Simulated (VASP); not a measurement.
Crystal: TlSn.

```xyz
2
Lattice="3.6147 0.0000 0.0000 0.0000 3.6147 0.0000 0.0000 0.0000 4.3750" Properties=species:S:1:pos:R:3 pbc="T T T"
Tl    0.0000    0.0000    0.0000
Sn    1.8074    1.8074    2.1875
```

- Program: VASP 6.6.1
- Task: relaxation of cell and atoms
- Functional: r2SCAN
- Potentials or basis: VASP PAW PBE potentials, release 64 (Tl_d, Sn_d)
- Cutoff: 600 eV
- k mesh: 7 × 7 × 6
- Occupations: methfessel-paxton, width 0.1 eV
- Spin: no spin polarisation

At the start: pressure 0.2 GPa; volume 28.58 Å³/atom.

Q: How do energy, volume and symmetry change on relaxing?

A: Over 17 steps the energy falls by 17.2 meV/atom and the volume is 28.49 Å³/atom (-0.3 %); space group P4/mmm (No. 123, to 0.05 Å).

Step by step:
```tsv
step	energy change (eV)	largest force (eV/Å)	pressure (GPa)	volume (Å³)
1	0.0000	0.0000	0.15	57.16
2	-0.0001	0.0000	0.01	57.39
3	-0.0001	0.0000	-0.03	57.45
4	-0.0002	0.0000	-0.05	57.46
5	-0.0006	0.0000	-0.10	57.50
6	-0.0013	0.0000	-0.15	57.58
7	-0.0066	0.0000	-0.21	57.73
8	-0.0222	0.0000	-0.58	57.99
9	-0.0291	0.0000	-0.97	58.30
10	-0.0298	0.0000	-0.93	58.25
11	-0.0275	0.0000	-0.80	58.14
12	-0.0305	0.0000	-0.89	58.21
13	-0.0307	0.0000	-0.90	58.23
14	-0.0318	0.0000	-0.76	58.01
15	-0.0339	0.0000	-0.32	57.40
16	-0.0328	0.0000	0.62	56.18
17	-0.0343	0.0000	0.00	56.97
```

Final structure:
```
Tl Sn
1.0
     3.77335    0.00000    0.00000
     0.00000    3.77335    0.00000
     0.00000    0.00000    4.00156
Tl Sn
1 1
Cartesian
  0.0000 3.7733 0.0000
  1.8867 1.8867 2.0008
```

Caveat: the PAW data sets were made with another functional, which shifts forces and pressure a little.

The r2SCAN cell relaxation behind this (2 atoms in its input) took 18 min of wall time on one MPI rank of Intel Xeon Platinum 8488C (Sapphire Rapids). Command: `mpirun -np 1 vasp_std > vasp.out`. The host was shared with other jobs, which can slow a run.
